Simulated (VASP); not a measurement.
# La2Al3Ge (P-6m2) in VASP: notebook, part 2 of 2

VASP 6.6.1. The steps go on from the part before.

## (3) Single point, PBEsol

This run uses another cell than the first one, of 23.78 Å³/atom.

INCAR

```
PREC = Accurate ; ENCUT = 520
EDIFF = 1E-6 ; ISMEAR = 1
SIGMA = 0.05 ; LREAL = False
LASPH = True ; NELM = 80
ALGO = Normal ; ISIF = 2
LWAVE = False ; LCHARG = False
GGA = PS ; NBANDS = 32
```

KPOINTS

```
Automatic mesh
0
Gamma
  6 6 3
```

POSCAR

```
La2Al3Ge
1.0
    4.3381449710      0.0000000000      0.0000000000
   -2.1690719923      3.7569436228      0.0000000000
    0.0000000000      0.0000000000      8.7561379972
La Al Ge
2 3 1
Direct
    0.6666666667      0.3333333333      0.2494100000
    0.6666666667      0.3333333333      0.7505900000
    0.0000000000      0.0000000000      0.5000000000
    0.3333333333      0.6666666667      0.0000000000
    0.3333333333      0.6666666667      0.5000000000
    0.0000000000      0.0000000000      0.0000000000
```

Potentials or basis: VASP PAW PBE potentials, release 64 (La, Al, Ge_d).

Launch:

```sh
cat potpaw_PBE.64/La/POTCAR potpaw_PBE.64/Al/POTCAR potpaw_PBE.64/Ge_d/POTCAR > POTCAR
mpirun -np 1 vasp_std > vasp.out
```

OUTCAR:

```text
PREC = Accurate
   ENCUT = 520
   EDIFF = 1E-6
   ISMEAR = 1
   LREAL = False
   LASPH = True
   NELM = 80
   ISIF = 2
   GGA = PS

 ion  position               nearest neighbor table
   1  0.667  0.333  0.249-   4 3.32   4 3.32   4 3.32   3 3.33   5 3.33   5 3.33   3 3.33   5 3.33
                             3 3.33
   2  0.667  0.333  0.751-   4 3.32   4 3.32   4 3.32   3 3.33   5 3.33   5 3.33   3 3.33   5 3.33
                             3 3.33
   3  0.000  0.000  0.500-   5 2.50   5 2.50   5 2.50   1 3.33   2 3.33   2 3.33   1 3.33   2 3.33
                             1 3.33
   4  0.333  0.667  0.000-   6 2.50   6 2.50   6 2.50   1 3.32   2 3.32   1 3.32   2 3.32   1 3.32
                             2 3.32
   5  0.333  0.667  0.500-   3 2.50   3 2.50   3 2.50   1 3.33   2 3.33   1 3.33   2 3.33   1 3.33
                             2 3.33
   6  0.000  0.000  0.000-   4 2.50   4 2.50   4 2.50

  LATTYP: Found a hexagonal cell.
 ALAT       =     4.3381449710
 C/A-ratio  =     2.0184060366

  Lattice vectors:

 A1 = (   4.3381449710,   0.0000000000,   0.0000000000)
 A2 = (  -2.1690719923,   3.7569436228,   0.0000000000)
 A3 = (   0.0000000000,   0.0000000000,   8.7561379972)

Analysis of symmetry for initial positions (statically):
=====================================================================
 Subroutine PRICEL returns:
 Original cell was already a primitive cell.

 Routine SETGRP: Setting up the symmetry group for a
 hexagonal supercell.

 Subroutine GETGRP returns: Found 12 space group operations
 (whereof 12 operations were pure point group operations)
 out of a pool of 24 trial point group operations.

The static configuration has the point symmetry D_3h.

Analysis of symmetry for dynamics (positions and initial velocities):
=====================================================================
 Subroutine PRICEL returns:
 Original cell was already a primitive cell.

 Routine SETGRP: Setting up the symmetry group for a
 hexagonal supercell.

 Subroutine GETGRP returns: Found 12 space group operations
 (whereof 12 operations were pure point group operations)
 out of a pool of 24 trial point group operations.

The dynamic configuration has the point symmetry D_3h.

 Subroutine INISYM returns: Found 12 space group operations
 (whereof 12 operations are pure point group operations),
 and found     1 'primitive' translations

----------------------------------------------------------------------------------------

                                     Primitive cell

  volume of cell :     142.7090

  direct lattice vectors                    reciprocal lattice vectors
     4.338144971  0.000000000  0.000000000     0.230513274  0.133086875  0.000000000
    -2.169071992  3.756943623  0.000000000     0.000000000  0.266173811  0.000000000
     0.000000000  0.000000000  8.756137997     0.000000000  0.000000000  0.114205601

  length of vectors
     4.338144971  4.338144614  8.756137997     0.266173789  0.266173811  0.114205601

  position of ions in fractional coordinates (direct lattice)
     0.666666667  0.333333333  0.249410000
     0.666666667  0.333333333  0.750590000
     0.000000000  0.000000000  0.500000000
     0.333333333  0.666666667  0.000000000
     0.333333333  0.666666667  0.500000000
     0.000000000  0.000000000  0.000000000

[... 44 lines left out ...]
  0.000000  0.000000  0.333333      2.000000
  0.166667  0.000000  0.333333     12.000000
  0.333333 -0.000000  0.333333     12.000000
  0.500000 -0.000000  0.333333      6.000000
  0.166667  0.166667  0.333333     12.000000
  0.333333  0.166667  0.333333     24.000000
  0.333333  0.333333  0.333333      4.000000
   k-points           NKPTS =     14   k-points in BZ     NKDIM =     14   number of bands    NBANDS=     32
   number of dos      NEDOS =    301   number of ions     NIONS =      6
   total plane-waves  NPLWV =  71680
   dimension x,y,z NGX =    32 NGY =   32 NGZ =   70
   dimension x,y,z NGXF=    64 NGYF=   64 NGZF=  140
   ions per type =               2   3   1
   NGX,Y,Z   is equivalent  to a cutoff of  12.26, 12.26, 13.29 a.u.
   NGXF,Y,Z  is equivalent  to a cutoff of  24.53, 24.53, 26.58 a.u.
 SYSTEM =  unknown system
   PREC   = accura    normal or accurate (medium, high low for compatibility)
   ISTART =      0    job   : 0-new  1-cont  2-samecut
   ICHARG =      2    charge: 1-file 2-atom 10-const
   ISPIN  =      1    spin polarized calculation?
   LNONCOLLINEAR =      F non collinear calculations
   LSORBIT =      F    spin-orbit coupling
   LASPH  =      T    aspherical Exc in radial PAW
   ENCUT  =  520.0 eV  38.22 Ry    6.18 a.u.   8.07  8.07 16.28*2*pi/ulx,y,z
   NELM   =     80;   NELMIN=  2; NELMDL= -5     # of ELM steps
   EDIFF  = 0.1E-05   stopping-criterion for ELM
   LREAL  =      F    real-space projection
   EDIFFG = 0.1E-04   stopping-criterion for IOM
   NSW    =      0    number of steps for IOM
   IBRION =     -1    ionic relax: 0-MD 1-quasi-New 2-CG
   NFREE  =      0    steps in history (QN), initial steepest desc. (CG)
   ISIF   =      2    stress and relaxation
   ISYM   =      2    0-nonsym 1-usesym 2-fastsym
   POTIM  = 0.5000    time-step for ionic-motion
   TEBEG  =    0.0;   TEEND  =   0.0 temperature during run
   PSTRESS=    0.0 pullay stress
   NELECT =      45.0000    total number of electrons
   NUPDOWN=      -1.0000    fix difference up-down
   EMIN   =  10.00;   EMAX   =-10.00  energy-range for DOS
   EFERMI =   0.00;   METHOD = LEGACY
   ISMEAR =     1;   SIGMA  =   0.05  broadening in eV -4-tet -1-fermi 0-gaus
   EFERMI_NEDOS =   21; number of points for ismear=-14 and -15
   IALGO  =     38    algorithm
   IMIX   =      4    mixing-type and parameters
     AMIX     =   0.40;   BMIX     =  1.00
     AMIX_MAG =   1.60;   BMIX_MAG =  1.00
  volume/ion in A,a.u.               =      23.78       160.51
  Fermi-wavevector in a.u.,A,eV,Ry     =   1.114282  2.105688 16.893334  1.241625
  Thomas-Fermi vector in A             =   2.250876
   LORBIT       =      0    0 simple, 1 ext, 2 COOP (PROOUT), +10 PAW based schemes
   GGA     = PS    functional components
   LHFCALC =     F    Hartree Fock is set to
   AEXX    =    0.0000 exact exchange contribution
   IVDW    =     0    specifies the selected vdW correction
   LEPSILON=     F    determine dielectric tensor
   LRPA    =     F    only Hartree local field effects (RPA)
 non-spin polarized calculation
 Methfessel and Paxton  Order N= 1 SIGMA  =   0.05
  energy-cutoff  :      520.00
  volume of cell :      142.71
 maximum number of plane-waves:      3858
   NGX = 17   NGY = 17   NGZ = 33

 number of electron      44.9999990 magnetization

 Free energy of the ion-electron system (eV)
  ---------------------------------------------------
  ext. energy  EPLUGINS =         0.00000000
  ---------------------------------------------------
  free energy    TOTEN  =       -31.35150805 eV

  energy without entropy =      -31.35055562  energy(sigma->0) =      -31.35119057

 E-fermi :   7.0312     XC(G=0): -10.0832

 val. band max:        7.0072690023   @ k =   0.1667   0.0000   0.3333
 cond. band min:       7.0552878364   @ k =   0.1667   0.1667   0.0000
 fundamental gap:      0.0480188340
 Fermi energy:         7.0312206455

 k-point     1 :       0.0000    0.0000    0.0000
  band No.  band energies     occupation
      1     -25.2181      2.00000
      2     -25.2054      2.00000
      3     -17.0670      2.00000
      4     -17.0670      2.00000
      5     -17.0146      2.00000
      6     -17.0146      2.00000
[... 479 lines left out ...]
     31       9.5145      0.00000
     32       9.5267      0.00000

------------------------ aborting loop because EDIFF is reached ----------------------------------------

  FORCE on cell =-STRESS in cart. coord.  units (eV):
  Direction    XX          YY          ZZ          XY          YZ          ZX
  --------------------------------------------------------------------------------------
  -------------------------------------------------------------------------------------
  Total        0.3525473      0.3525472     -0.1779650      0.0000000      0.0000000     -0.0000000
  in kB        3.9580072      3.9580069     -1.9979923      0.0000005      0.0000000     -0.0000000
  external PRESSURE =       1.9726740 kB  Pullay stress =       0.0000000 kB

 VOLUME and BASIS-vectors are now :
 -----------------------------------------------------------------------------
  energy-cutoff  :      520.00
  volume of cell :      142.71
      direct lattice vectors                 reciprocal lattice vectors
     4.338144971  0.000000000  0.000000000     0.230513274  0.133086875  0.000000000
    -2.169071992  3.756943623  0.000000000     0.000000000  0.266173811  0.000000000
     0.000000000  0.000000000  8.756137997     0.000000000  0.000000000  0.114205601

 POSITION                                       TOTAL-FORCE (eV/Angst)
 -----------------------------------------------------------------------------------
      2.16907      1.25231      2.18387        -0.000000      0.000000     -0.078585
      2.16907      1.25231      6.57227        -0.000000      0.000000      0.078585
      0.00000      0.00000      4.37807        -0.000000     -0.000000     -0.000000
      0.00000      2.50463      0.00000         0.000000      0.000000     -0.000000
      0.00000      2.50463      4.37807         0.000000     -0.000000     -0.000000
      0.00000      0.00000      0.00000        -0.000000      0.000000     -0.000000
 -----------------------------------------------------------------------------------
    total drift:                               -0.000001     -0.000001      0.000000

  FREE ENERGIE OF THE ION-ELECTRON SYSTEM (eV)
  ---------------------------------------------------
  free  energy   TOTEN  =       -31.3515080479 eV

  energy  without entropy=      -31.3505556188  energy(sigma->0) =      -31.35119057
```

OSZICAR:

```text
N       E                     dE             d eps       ncg     rms          rms(c)
DAV:   1     0.467470688159E+03    0.46747E+03   -0.17039E+04   928   0.214E+03
DAV:   2     0.587019862221E+02   -0.40877E+03   -0.38379E+03  1152   0.452E+02
DAV:   3    -0.246224939994E+02   -0.83324E+02   -0.80867E+02  1312   0.198E+02
DAV:   4    -0.308566584476E+02   -0.62342E+01   -0.61364E+01  1728   0.532E+01
DAV:   5    -0.314850663136E+02   -0.62841E+00   -0.62611E+00  1600   0.140E+01    0.545E+00
DAV:   6    -0.313989877457E+02    0.86079E-01   -0.23998E+00  1616   0.791E+00    0.281E+00
DAV:   7    -0.313589361439E+02    0.40052E-01   -0.25354E-01  1464   0.333E+00    0.109E+00
DAV:   8    -0.313509071386E+02    0.80290E-02   -0.46120E-02  1704   0.147E+00    0.274E-01
DAV:   9    -0.313512662783E+02   -0.35914E-03   -0.49870E-03  1568   0.424E-01    0.106E-01
DAV:  10    -0.313514277546E+02   -0.16148E-03   -0.11500E-03  1664   0.230E-01    0.550E-02
DAV:  11    -0.313514889060E+02   -0.61151E-04   -0.32382E-04  1680   0.981E-02    0.215E-02
DAV:  12    -0.313515023078E+02   -0.13402E-04   -0.49056E-05  1776   0.417E-02    0.149E-02
DAV:  13    -0.313515078355E+02   -0.55277E-05   -0.23687E-05  1520   0.272E-02    0.462E-03
DAV:  14    -0.313515080479E+02   -0.21241E-06   -0.65721E-06  1520   0.139E-02
   1 F= -.31351508E+02 E0= -.31351191E+02  d E =-.952429E-03
```

stdout:

```text
POSCAR found type information on POSCAR LaAlGe
 POSCAR found :  3 types and       6 ions
 scaLAPACK will be used
 -----------------------------------------------------------------------------
|                                                                             |
|                                                                             |
|     You enforced a specific xc type in the INCAR file but a different       |
|     I HOPE YOU KNOW WHAT YOU ARE DOING!                                     |
|                                                                             |
 -----------------------------------------------------------------------------

 LDA part: xc-table for (Slater+PW92), standard interpolation
 POSCAR, INCAR and KPOINTS ok, starting setup
 FFT: planning ... GRIDC
 FFT: planning ... GRID_SOFT
 FFT: planning ... GRID
 WAVECAR not read
 entering main loop
```

Wall time 40 s (1 thread of Intel Xeon 6975P-C (Granite Rapids), shared host); peak memory 0.29 GiB.

Results:

```
Free energy            : -31.3515 eV
Pressure               : 0.2 GPa
Largest force          : 0.079 eV/Å
Band gap on the k mesh : zero (an odd number of electrons rules out a gap without spin polarisation)
```

Forces on the atoms (eV/Å):
```
La   0.000  0.000 -0.079
La   0.000  0.000  0.079
Al   0.000  0.000  0.000
Al   0.000  0.000  0.000
Al   0.000  0.000  0.000
Ge   0.000  0.000  0.000
```

Caveat: the PAW data sets were made with another functional, which shifts forces and pressure a little; spin-orbit coupling is left out, which moves the levels of the heavy elements.

## (4) Single point, PBEsol

This run uses another cell than the first one, of 24.28 Å³/atom.

INCAR

```
SYSTEM = La2Al3Ge
ALGO = Normal ; EDIFF = 1E-6
ENCUT = 520 ; GGA = PS
ISIF = 2 ; ISMEAR = 1
LASPH = .TRUE. ; LCHARG = .FALSE.
LREAL = .FALSE. ; LWAVE = .FALSE.
NBANDS = 32 ; NELM = 100
PREC = Accurate ; SIGMA = 0.05
```

KPOINTS

```
k-points
0
G
  6 6 3
  0 0 0
```

Changes to POSCAR since step 3:

```diff
@@ -2,5 +2,5 @@
 1.0
-    4.3381449710      0.0000000000      0.0000000000
-   -2.1690719923      3.7569436228      0.0000000000
-    0.0000000000      0.0000000000      8.7561379972
+    4.3680641577      0.0000000000      0.0000000000
+   -2.1840315822      3.7828543976      0.0000000000
+    0.0000000000      0.0000000000      8.8165270641
 La Al Ge
```

Launch:

```sh
cat potpaw_PBE.64/La/POTCAR potpaw_PBE.64/Al/POTCAR potpaw_PBE.64/Ge_d/POTCAR > POTCAR
mpirun -np 1 vasp_std > vasp.out
```

It took 37 s on 1 thread of Intel Xeon 6975P-C (Granite Rapids), shared host; peak memory 0.29 GiB.

Results (log left out):

```yaml
Free_energy: -31.3417 eV
Pressure: -1.2 GPa
Largest_force: 0.078 eV/Å
Band_gap_on_the_k_mesh: zero (an odd number of electrons rules out a gap without spin polarisation)
```

Forces in eV/Å, atoms in the order of the input:
```
La   0.000  0.000 -0.078
La   0.000  0.000  0.078
Al   0.000  0.000  0.000
Al   0.000  0.000  0.000
Al   0.000  0.000  0.000
Ge   0.000  0.000  0.000
```

Stress tensor (GPa, compression positive):
```
-1.18  0.00  0.00
 0.00 -1.18  0.00
 0.00  0.00 -1.37
```

Levels at points of the mesh, in eV from the Fermi level:
```
           k point  band 18  band 19  band 20  band 21  band 22  band 23  band 24  band 25  band 26  band 27
(0.00, 0.00, 0.00)    -1.56    -0.56    -0.18    -0.05    -0.05     0.00     0.42     0.42     1.39     1.39
(0.50, 0.00, 0.00)    -2.58    -1.77    -1.10    -1.09    -0.97    -0.33     1.26     1.53     2.04     2.26
```

Caveat: the PAW data sets were made with another functional, which shifts forces and pressure a little; spin-orbit coupling is left out, which moves the levels of the heavy elements.

## (5) The runs side by side

| cell | gap on the mesh (eV) | pressure (GPa) | largest force (eV/Å) |
| --- | --- | --- | --- |
| a = 4.308, b = 4.308, c = 8.695 Å, angles 90.0, 90.0, 120.0°, 6 atoms | none | 1.8 | 0.08 |
| a = 4.338, b = 4.338, c = 8.756 Å, angles 90.0, 90.0, 120.0°, 6 atoms | none | 0.2 | 0.08 |
| a = 4.368, b = 4.368, c = 8.817 Å, angles 90.0, 90.0, 120.0°, 6 atoms | none | -1.2 | 0.08 |

Alike in all rows: task single point; level PBEsol; potentials or basis VASP PAW PBE potentials, release 64 (La, Al, Ge_d); no spin polarisation; k mesh 6 × 6 × 3; cutoff (eV) 520; smearing methfessel-paxton 0.05 eV.

Caveats: the PAW data sets were made with another functional, which shifts forces and pressure a little; spin-orbit coupling is left out, which moves the levels of the heavy elements.

Total energies depend on the potentials used, so only differences within one code and one set of settings carry meaning.

The gap in the log of VASP goes by the Fermi energy; the results here count the filled bands.